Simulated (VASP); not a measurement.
# Which magnetic order does CrCuO2 take?, part 2 of 3

Is CrCuO2 a ferromagnet or an antiferromagnet at this level? The start is a cell from a database of measured crystal structures.

VASP 6.6.1, plane waves and PAW; the level of theory is named at each step.

Still holding for the runs below: The magnetic state follows from one typed start and may not be the lowest.

So far. Step 2 (Magnetic order, 4 atoms, start order ferro): The largest moment at the end is 2.95 μB, and the moments of the cell sum to 3.00 μB.

## Step 3: Magnetic order, 8 atoms, start order antiferro q=(0,0,1/2)

This step: PBE, DFT+U (Cr d 3.5 eV, Cu d 6 eV), spin-polarised, from moments of both signs; plane waves and PAW (Cr_pv, Cu, O) (VASP 6.6.1).

System of this step: CrCuO2. It takes space group R-3m (No. 166, trigonal). The conventional cell has a = 2.973 Å, b = 2.973 Å, c = 17.100 Å, α = 90.00°, β = 90.00°, γ = 120.00°. Nearest to Cr lie 6 O at 1.99 Å. Nearest to Cu lie 2 O at 1.85 Å. O has 1 Cu at 1.85 Å and 3 Cr at 1.99 Å nearest. Farther neighbours and most contacts between anions are not listed.

Input file INCAR:

```
SYSTEM = CrCuO2
PREC = Accurate
ENCUT = 480
EDIFF = 1E-06
NELM = 150
ISMEAR = -1
SIGMA = 0.1
LREAL = .FALSE.
ALGO = Normal
GGA = PE
NBANDS = 49
ISPIN = 2
MAGMOM = 3 -3 1 -1 0 0 0 0
LDAU = .TRUE.
LDAUTYPE = 2
LDAUL = 2 2 -1
LDAUU = 3.5 6 0
LDAUJ = 0 0 0
LDAUPRINT = 1
LASPH = .TRUE.
LMAXMIX = 4
LORBIT = 11
LWAVE = .FALSE.
LCHARG = .TRUE.
KPAR = 4
AMIX = 0.2
BMIX = 1E-04
AMIX_MAG = 0.8
BMIX_MAG = 1E-04
```

Input file POSCAR:

```
CrCuO2
1.0
    1.4867000000      0.8583466452      5.7000000000
   -1.4867000000      0.8583466452      5.7000000000
    0.0000000000     -3.4333865808     11.4000000000
Cr Cu O
2 2 4
Direct
    0.5000000000      0.5000000000      0.2500000000
    0.5000000000      0.5000000000      0.7500000000
    0.0000000000      0.0000000000      0.0000000000
    0.0000000000      0.0000000000      0.5000000000
    0.1079200000      0.1079200000      0.0539600000
    0.1079200000      0.1079200000      0.5539600000
    0.8920800000      0.8920800000      0.4460400000
    0.8920800000      0.8920800000      0.9460400000
```

Input file KPOINTS:

```
Automatic mesh
0
Gamma
10 10 5
0 0 0
```

Potentials, in the order of the species: Cr_pv, Cu and O (PBE family, release 64).

Started as:

```console
$ mpirun -np 4 vasp_std
```

Log:

```text
[banner, memory and clock lines left out]
running    4 mpi-ranks, on    1 nodes
 distrk:  each k-point on    1 cores,    4 groups
 distr:  one band on    1 cores,    1 groups

 POSCAR found type information on POSCAR CrCuO
 POSCAR found :  3 types and       8 ions
 LDA part: xc-table for (Slater+PW92), standard interpolation
|                                                                             |
|           W    W    AA    RRRRR   N    N  II  N    N   GGGG   !!!           |
|           W    W   A  A   R    R  NN   N  II  NN   N  G    G  !!!           |
|           W    W  A    A  R    R  N N  N  II  N N  N  G       !!!           |
|           W WW W  AAAAAA  RRRRR   N  N N  II  N  N N  G  GGG   !            |
|           WW  WW  A    A  R   R   N   NN  II  N   NN  G    G                |
|           W    W  A    A  R    R  N    N  II  N    N   GGGG   !!!           |
|                                                                             |
|     Your reciprocal lattice and k-lattice belong to different lattice       |
|     classes:                                                                |
|                                                                             |
|        The reciprocal lattice is base-centered monoclinic,                  |
|        whereas your k-lattice is rhombohedral (trigonal).                   |
|                                                                             |
|     Results are often still useful ...                                      |
|                                                                             |

 POSCAR, INCAR and KPOINTS ok, starting setup
 FFT: planning ... GRIDC
 FFT: planning ... GRID_SOFT
 FFT: planning ... GRID
 WAVECAR not read
 entering main loop
       N       E                     dE             d eps       ncg     rms          rms(c)
DAV:   1     0.882250542785E+03    0.88225E+03   -0.33679E+04 28908   0.189E+03
DAV:   2     0.831066984575E+02   -0.79914E+03   -0.73973E+03 28505   0.502E+02
DAV:   3    -0.489145701282E+02   -0.13202E+03   -0.12482E+03 30816   0.210E+02
DAV:   4    -0.569662498401E+02   -0.80517E+01   -0.79639E+01 34679   0.551E+01
DAV:   5    -0.572922691777E+02   -0.32602E+00   -0.32554E+00 39600   0.105E+01    0.334E+01
DAV:   6    -0.499387103175E+02    0.73536E+01   -0.27915E+01 40008   0.426E+01    0.188E+01
DAV:   7    -0.501042649734E+02   -0.16555E+00   -0.69188E+00 43355   0.256E+01    0.139E+01
DAV:   8    -0.501857108290E+02   -0.81446E-01   -0.83735E-01 40970   0.714E+00    0.108E+01
DAV:   9    -0.502567366328E+02   -0.71026E-01   -0.23400E-01 43434   0.619E+00    0.207E+00
DAV:  10    -0.502621321865E+02   -0.53956E-02   -0.58158E-02 42016   0.251E+00    0.635E-01
DAV:  11    -0.502623614865E+02   -0.22930E-03   -0.10705E-02 48410   0.163E+00    0.218E-01
DAV:  12    -0.502628673336E+02   -0.50585E-03   -0.26667E-03 41565   0.409E-01    0.181E-01
DAV:  13    -0.502628293655E+02    0.37968E-04   -0.73555E-04 43272   0.298E-01    0.861E-02
DAV:  14    -0.502629013035E+02   -0.71938E-04   -0.24807E-04 41054   0.147E-01    0.580E-02
DAV:  15    -0.502629244450E+02   -0.23142E-04   -0.74634E-05 44182   0.138E-01    0.297E-02
DAV:  16    -0.502629271406E+02   -0.26955E-05   -0.20861E-05 41627   0.387E-02    0.131E-02
DAV:  17    -0.502629272458E+02   -0.10517E-06   -0.14451E-06 24107   0.247E-02
   1 F= -.50262927E+02 E0= -.50262926E+02  d E =-.335528E-05  mag=    -0.0000
```

Wall time 13 min (4 MPI ranks of Intel Xeon 6975P-C (Granite Rapids), shared host); peak memory 4.8 GiB; 53 min of CPU time.

From OUTCAR (step 3):

```text
  LATTYP: Found a base centered monoclinic cell.
 ALAT       =    11.5285313832
 B/A-ratio  =     0.2579166332
 C/A-ratio  =     0.4467247128
 COS(beta)  =    -0.1489082376

 Subroutine GETGRP returns: Found  4 space group operations
 (whereof  4 operations were pure point group operations)

The static configuration has the point symmetry C_2h.

 Found    141 irreducible k-points:

   k-points           NKPTS =    141   k-points in BZ     NKDIM =    141   number of bands    NBANDS=     49

   dimension x,y,z NGX =    48 NGY =   48 NGZ =   90
   dimension x,y,z NGXF=    96 NGYF=   96 NGZF=  180

   ENCUT  =  480.0 eV  35.28 Ry    5.94 a.u.  10.63 10.63 21.27*2*pi/ulx,y,z

   NELECT =      70.0000    total number of electrons

atom =   1  type =  1  l = 2

 onsite density matrix

spin component  1

  0.7015  0.0000 -0.0000  0.3143 -0.0000
  0.0000  0.5505  0.0022 -0.0000  0.3078
 -0.0000  0.0022  0.9470  0.0000 -0.0025
  0.3143 -0.0000  0.0000  0.5499 -0.0000
 -0.0000  0.3078 -0.0025 -0.0000  0.7148

spin component  2

  0.1214 -0.0000  0.0000 -0.0874 -0.0000
 -0.0000  0.1543  0.0001 -0.0000 -0.0845
  0.0000  0.0001  0.0426 -0.0000 -0.0013
 -0.0874 -0.0000 -0.0000  0.1598  0.0000
 -0.0000 -0.0845 -0.0013  0.0000  0.1216

 occupancies and eigenvectors

  o =  0.0425  v =  0.0000  0.0000  0.0000  0.0000  0.0000  0.0000  0.0572  0.9954  0.0000  0.0773      0.0000  0.0000  0.0000  0.0000  0.0000  0.0000  0.0000  0.0000  0.0000  0.0000
  o =  0.0511  v =  0.0000  0.0000  0.0000  0.0000  0.0000 -0.7793  0.0000  0.0000 -0.6266 -0.0000      0.0000  0.0000  0.0000  0.0000  0.0000  0.0000  0.0000  0.0000  0.0000  0.0000
  o =  0.0520  v =  0.0000  0.0000  0.0000  0.0000  0.0000  0.0000  0.6338 -0.0960 -0.0000  0.7675      0.0000  0.0000  0.0000  0.0000  0.0000  0.0000  0.0000  0.0000  0.0000  0.0000
  o =  0.2241  v =  0.0000  0.0000  0.0000  0.0000  0.0000  0.0000  0.7714  0.0050  0.0000 -0.6363      0.0000  0.0000  0.0000  0.0000  0.0000  0.0000  0.0000  0.0000  0.0000  0.0000
  o =  0.2301  v =  0.0000  0.0000  0.0000  0.0000  0.0000  0.6266  0.0000  0.0000 -0.7793 -0.0000      0.0000  0.0000  0.0000  0.0000  0.0000  0.0000  0.0000  0.0000  0.0000  0.0000
  o =  0.3024  v = -0.6187  0.0000 -0.0000  0.7856 -0.0000  0.0000  0.0000  0.0000  0.0000  0.0000      0.0000  0.0000  0.0000  0.0000  0.0000  0.0000  0.0000  0.0000  0.0000  0.0000
  o =  0.3141  v =  0.0000  0.7930 -0.0051  0.0000 -0.6091  0.0000  0.0000  0.0000  0.0000  0.0000      0.0000  0.0000  0.0000  0.0000  0.0000  0.0000  0.0000  0.0000  0.0000  0.0000
  o =  0.9470  v =  0.0000 -0.0917 -0.9896  0.0000 -0.1111  0.0000  0.0000  0.0000  0.0000  0.0000      0.0000  0.0000  0.0000  0.0000  0.0000  0.0000  0.0000  0.0000  0.0000  0.0000
  o =  0.9490  v = -0.7856  0.0000  0.0000 -0.6187  0.0000  0.0000  0.0000  0.0000  0.0000  0.0000      0.0000  0.0000  0.0000  0.0000  0.0000  0.0000  0.0000  0.0000  0.0000  0.0000
  o =  0.9513  v =  0.0000 -0.6022  0.1440  0.0000 -0.7852  0.0000  0.0000  0.0000  0.0000  0.0000      0.0000  0.0000  0.0000  0.0000  0.0000  0.0000  0.0000  0.0000  0.0000  0.0000

atom =   2  type =  1  l = 2

 onsite density matrix

spin component  1

spin component  2

 occupancies and eigenvectors

  o =  0.0425  v =  0.0000  0.0572  0.9954  0.0000  0.0773  0.0000  0.0000  0.0000  0.0000  0.0000      0.0000  0.0000  0.0000  0.0000  0.0000  0.0000  0.0000  0.0000  0.0000  0.0000
  o =  0.0511  v = -0.7793  0.0000  0.0000 -0.6266 -0.0000  0.0000  0.0000  0.0000  0.0000  0.0000      0.0000  0.0000  0.0000  0.0000  0.0000  0.0000  0.0000  0.0000  0.0000  0.0000
  o =  0.0520  v =  0.0000  0.6338 -0.0960 -0.0000  0.7675  0.0000  0.0000  0.0000  0.0000  0.0000      0.0000  0.0000  0.0000  0.0000  0.0000  0.0000  0.0000  0.0000  0.0000  0.0000
  o =  0.2241  v =  0.0000  0.7714  0.0050  0.0000 -0.6363  0.0000  0.0000  0.0000  0.0000  0.0000      0.0000  0.0000  0.0000  0.0000  0.0000  0.0000  0.0000  0.0000  0.0000  0.0000
  o =  0.2301  v =  0.6266  0.0000  0.0000 -0.7793 -0.0000  0.0000  0.0000  0.0000  0.0000  0.0000      0.0000  0.0000  0.0000  0.0000  0.0000  0.0000  0.0000  0.0000  0.0000  0.0000
  o =  0.3024  v =  0.0000  0.0000  0.0000  0.0000  0.0000 -0.6187  0.0000 -0.0000  0.7856 -0.0000      0.0000  0.0000  0.0000  0.0000  0.0000  0.0000  0.0000  0.0000  0.0000  0.0000
  o =  0.3141  v =  0.0000  0.0000  0.0000  0.0000  0.0000  0.0000  0.7930 -0.0051  0.0000 -0.6091      0.0000  0.0000  0.0000  0.0000  0.0000  0.0000  0.0000  0.0000  0.0000  0.0000
  o =  0.9470  v =  0.0000  0.0000  0.0000  0.0000  0.0000  0.0000 -0.0917 -0.9896  0.0000 -0.1111      0.0000  0.0000  0.0000  0.0000  0.0000  0.0000  0.0000  0.0000  0.0000  0.0000
  o =  0.9490  v =  0.0000  0.0000  0.0000  0.0000  0.0000 -0.7856  0.0000  0.0000 -0.6187  0.0000      0.0000  0.0000  0.0000  0.0000  0.0000  0.0000  0.0000  0.0000  0.0000  0.0000
  o =  0.9513  v =  0.0000  0.0000  0.0000  0.0000  0.0000  0.0000 -0.6022  0.1440  0.0000 -0.7852      0.0000  0.0000  0.0000  0.0000  0.0000  0.0000  0.0000  0.0000  0.0000  0.0000

atom =   3  type =  2  l = 2

 onsite density matrix

spin component  1

  0.9538 -0.0000  0.0000 -0.0004  0.0000
 -0.0000  0.9691  0.0001  0.0000 -0.0004
  0.0000  0.0001  0.8774 -0.0000 -0.0001
 -0.0004  0.0000 -0.0000  0.9692  0.0000
  0.0000 -0.0004 -0.0001  0.0000  0.9538

spin component  2

[...]
o =  0.8776  v =  0.0000 -0.0007  1.0000  0.0000  0.0011  0.0000  0.0000  0.0000  0.0000  0.0000      0.0000  0.0000  0.0000  0.0000  0.0000  0.0000  0.0000  0.0000  0.0000  0.0000
  o =  0.9538  v =  0.0000  0.0000  0.0000  0.0000  0.0000 -0.9997  0.0000  0.0000 -0.0245  0.0000      0.0000  0.0000  0.0000  0.0000  0.0000  0.0000  0.0000  0.0000  0.0000  0.0000
  o =  0.9538  v =  0.0000  0.0000  0.0000  0.0000  0.0000  0.0000  0.0248 -0.0011 -0.0000  0.9997      0.0000  0.0000  0.0000  0.0000  0.0000  0.0000  0.0000  0.0000  0.0000  0.0000
  o =  0.9538  v = -0.9997  0.0000  0.0000 -0.0245  0.0000  0.0000  0.0000  0.0000  0.0000  0.0000      0.0000  0.0000  0.0000  0.0000  0.0000  0.0000  0.0000  0.0000  0.0000  0.0000
  o =  0.9538  v =  0.0000  0.0248 -0.0011 -0.0000  0.9997  0.0000  0.0000  0.0000  0.0000  0.0000      0.0000  0.0000  0.0000  0.0000  0.0000  0.0000  0.0000  0.0000  0.0000  0.0000
  o =  0.9691  v =  0.0000  0.0000  0.0000  0.0000  0.0000  0.0000  0.9997  0.0008  0.0000 -0.0248      0.0000  0.0000  0.0000  0.0000  0.0000  0.0000  0.0000  0.0000  0.0000  0.0000
  o =  0.9691  v =  0.0000  0.9997  0.0008  0.0000 -0.0248  0.0000  0.0000  0.0000  0.0000  0.0000      0.0000  0.0000  0.0000  0.0000  0.0000  0.0000  0.0000  0.0000  0.0000  0.0000
  o =  0.9693  v =  0.0000  0.0000  0.0000  0.0000  0.0000  0.0245  0.0000  0.0000 -0.9997  0.0000      0.0000  0.0000  0.0000  0.0000  0.0000  0.0000  0.0000  0.0000  0.0000  0.0000
  o =  0.9693  v =  0.0245  0.0000  0.0000 -0.9997  0.0000  0.0000  0.0000  0.0000  0.0000  0.0000      0.0000  0.0000  0.0000  0.0000  0.0000  0.0000  0.0000  0.0000  0.0000  0.0000

 E-fermi :   6.2968

 spin component 1
 k-point     1 :       0.0000    0.0000    0.0000
  band No.  band energies     occupation
    ...
     31       3.5012      1.00000
     32       3.5685      1.00000
     33       3.6511      1.00000
     34       3.7662      1.00000
     35       4.8379      1.00000
     36       7.7008      0.00000
     37       8.4769      0.00000
     38       8.5924      0.00000
     39       8.6990      0.00000
     40       9.4201      0.00000
    ...

 k-point     2 :       0.1000    0.0000    0.0000
  band No.  band energies     occupation
    ...
     31       3.4123      1.00000
     32       3.6521      1.00000
     33       3.8142      1.00000
     34       4.0190      1.00000
     35       4.7835      1.00000
     36       7.8610      0.00000
     37       8.3662      0.00000
     38       8.6778      0.00000
     39       8.7363      0.00000
     40       9.5136      0.00000
    ...

 k-point     3 :       0.2000    0.0000    0.0000
  band No.  band energies     occupation
    ...
     31       3.3351      1.00000
     32       3.6928      1.00000
     33       3.9310      1.00000
     34       4.2657      1.00000
     35       4.7418      1.00000
     36       8.0026      0.00000
     37       8.2617      0.00000
     38       8.6468      0.00000
     39       9.1318      0.00000
     40       9.6488      0.00000
    ...

 k-point     4 :       0.3000   -0.0000    0.0000
  band No.  band energies     occupation
    ...
     31       3.4197      1.00000
     32       3.7370      1.00000
     33       4.0447      1.00000
     34       4.2582      1.00000
     35       4.7999      1.00000
     36       7.9683      0.00000
     37       8.4954      0.00000
     38       8.7585      0.00000
     39       9.2560      0.00000
     40       9.5750      0.00000
    ...

  Total        5.0071495      4.2336915      3.2489972      0.0000000      0.2154407      0.0000000
  in kB       91.9091998     77.7119194     59.6372718      0.0000000      3.9545410      0.0000000
  external PRESSURE =      76.4194637 kB  Pullay stress =       0.0000000 kB

  energy-cutoff  :      480.00
  volume of cell :       87.29
      direct lattice vectors                 reciprocal lattice vectors
     1.486700000  0.858346645  5.700000000     0.336315329  0.194171746  0.058479532
    -1.486700000  0.858346645  5.700000000    -0.336315329  0.194171746  0.058479532
     0.000000000 -3.433386581 11.400000000     0.000000000 -0.194171746  0.029239766

 POSITION                                       TOTAL-FORCE (eV/Angst)
 -----------------------------------------------------------------------------------
      0.00000      0.00000      8.55000         0.000000     -0.000012     -0.000043
      0.00000     -1.71669     14.25000         0.000000     -0.000012     -0.000043
      0.00000      0.00000      0.00000         0.000000     -0.000016      0.000065
      0.00000     -1.71669      5.70000         0.000000     -0.000016      0.000065
      0.00000      0.00000      1.84543         0.000000     -0.045794     -0.583278
      0.00000     -1.71669      7.54543         0.000000     -0.045794     -0.583278
      0.00000      0.00000     15.25457         0.000000      0.045822      0.583257
      0.00000     -1.71669     20.95457         0.000000      0.045822      0.583257
 -----------------------------------------------------------------------------------
    total drift:                               -0.000000      0.000100      0.000035

  FREE ENERGIE OF THE ION-ELECTRON SYSTEM (eV)
  ---------------------------------------------------
  free  energy   TOTEN  =       -50.2629272458 eV

  energy  without entropy=      -50.2629238905  energy(sigma->0) =      -50.26292557

 total charge
# of ion       s       p       d       tot
------------------------------------------
    1        0.306   6.360   4.032  10.698
    2        0.306   6.360   4.032  10.698
    3        0.402   0.296   9.423  10.121
    4        0.402   0.296   9.423  10.121
    5        1.556   3.521   0.000   5.077
    6        1.556   3.521   0.000   5.077
    7        1.556   3.521   0.000   5.077
    8        1.556   3.521   0.000   5.077
--------------------------------------------------
tot          7.643  27.396  26.909  61.948

 magnetization (x)
# of ion       s       p       d       tot
------------------------------------------
    1        0.020   0.027   2.858   2.905
    2       -0.020  -0.027  -2.858  -2.905
    3        0.000   0.000  -0.000  -0.000
    4       -0.000  -0.000   0.000   0.000
    5       -0.001  -0.008   0.000  -0.009
    6        0.001   0.008   0.000   0.009
    7       -0.001  -0.008   0.000  -0.009
    8        0.001   0.008   0.000   0.009
--------------------------------------------------
tot          0.000   0.000  -0.000  -0.000

[... 6 further parts left out ...]
```

Numbers from this step:

```yaml
electrons: 70
free_energy_toten: -50.2629 eV
fermi_energy: 6.297 eV
gap_on_the_k_mesh: 2.396 eV
least_direct_gap_on_the_k_mesh: 2.771 eV
```

Spin moment in the PAW sphere by atom:

| atom | spin moment in the PAW sphere (μB) |
| --- | --- |
| Cr1 | 2.90 |
| Cr2 | -2.90 |
| Cu3 | 0.00 |
| Cu4 | 0.00 |
| O5 | -0.01 |
| O6 | 0.01 |
| O7 | -0.01 |
| O8 | 0.01 |

Force by atom:

| atom | x (eV/Å) | y (eV/Å) | z (eV/Å) | size |
| --- | --- | --- | --- | --- |
| Cr1 | 0.000 | 0.000 | 0.000 | 0.000 |
| Cr2 | 0.000 | 0.000 | 0.000 | 0.000 |
| Cu3 | 0.000 | 0.000 | 0.000 | 0.000 |
| Cu4 | 0.000 | 0.000 | 0.000 | 0.000 |
| O5 | 0.000 | -0.046 | -0.583 | 0.585 |
| O6 | 0.000 | -0.046 | -0.583 | 0.585 |
| O7 | 0.000 | 0.046 | 0.583 | 0.585 |
| O8 | 0.000 | 0.046 | 0.583 | 0.585 |

Spin density in the ac plane at fractional y = 0.000, with atoms of Cu within 0.2 Å of it.

Ten even steps from '_' (-7.28 × 1e-2 e/Å³) to '@' (7.28 × 1e-2 e/Å³), each cell a mean:
```
++====++================##@@++====
==++++==++==========----++@@@@--==
--========++++++====--::--++%%**..
--==========++++++====--::::==****
++============++++++======----==++
==================++++============
====--========++++==============++
**++==----======++++++============
::**##==::::--====++++++========--
--::##@@++--::--======++++==++====
======@@@@++==--==========++====++
++====++%%**========++==--==++++==
==++++==++++++++++++++++::__==++++
++====++==++++++++++****==____**++
**++++++++======++++**##**==..--%%
**++++++++++======++++**####++----
==++++++++++++======++++++****++==
++++++++++++++++++====++++++++++++
++++**++++++++====++++++++++++++==
--==++****++++++======++++++++++++
##--::++####**++++======++++++++**
**##::__==**##**++++++====++==++++
++++++____==++**++++++++++==++++==
==++++==..--++++++++==++**++====++
```
Columns run along a (6.0 Å), rows up along c (11.9 Å). Atoms in or near the plane, at fractional coordinates: Cu at (0.00, 0.00), Cu at (0.00, 0.50).

Valence density in the ac plane at fractional y = 0.000, with atoms of Cu within 0.2 Å of it. It is the smooth field of the valence electrons, not physical close to the nuclei.

Ten steps, logarithmic in the rise over the least value, from '0' (0 e/Å³) to '9' (14 e/Å³), each cell a mean:
```
99843443212567547
58873222211257764
43564211111124676
54223210000001356
44311110000001123
22210000000001111
21110000000001233
54210000001111234
67631100001234324
47774211111136764
64677521123324798
97456642124554489
99843443212567547
58873222211257764
43564211111124676
54223210000001356
44311110000001123
22210000000001111
21110000000001233
54210000001111234
67631100001234324
47774211111136764
64677521123324798
97456642124554489
```
Columns run along a (6.0 Å), rows up along c (11.9 Å). Atoms in or near the plane, at fractional coordinates: Cu at (0.00, 0.00), Cu at (0.00, 0.50).

The largest moment at the end is 2.90 μB, and the moments of the cell sum to 0.00 μB.

[end of part 2 of 3]

[Lines on the potential files, build, host, timing and source positions are cut from VASP's logs without a mark.]

[Logs are printed without paths, hosts, clocks, repeated set-up lines and the standing remarks that a program may print on its own settings, such as how far it seeks lower states.]

[Hosts, paths, dates, database ids (printed as entryN), source tags and the programs' standing remarks are cut or masked in the printed files.]

[Runs that stopped without an error message from VASP are left out.]

[In band tables of VASP the shares of atoms and orbitals are scaled to a sum of 1 inside the atoms' spheres.]
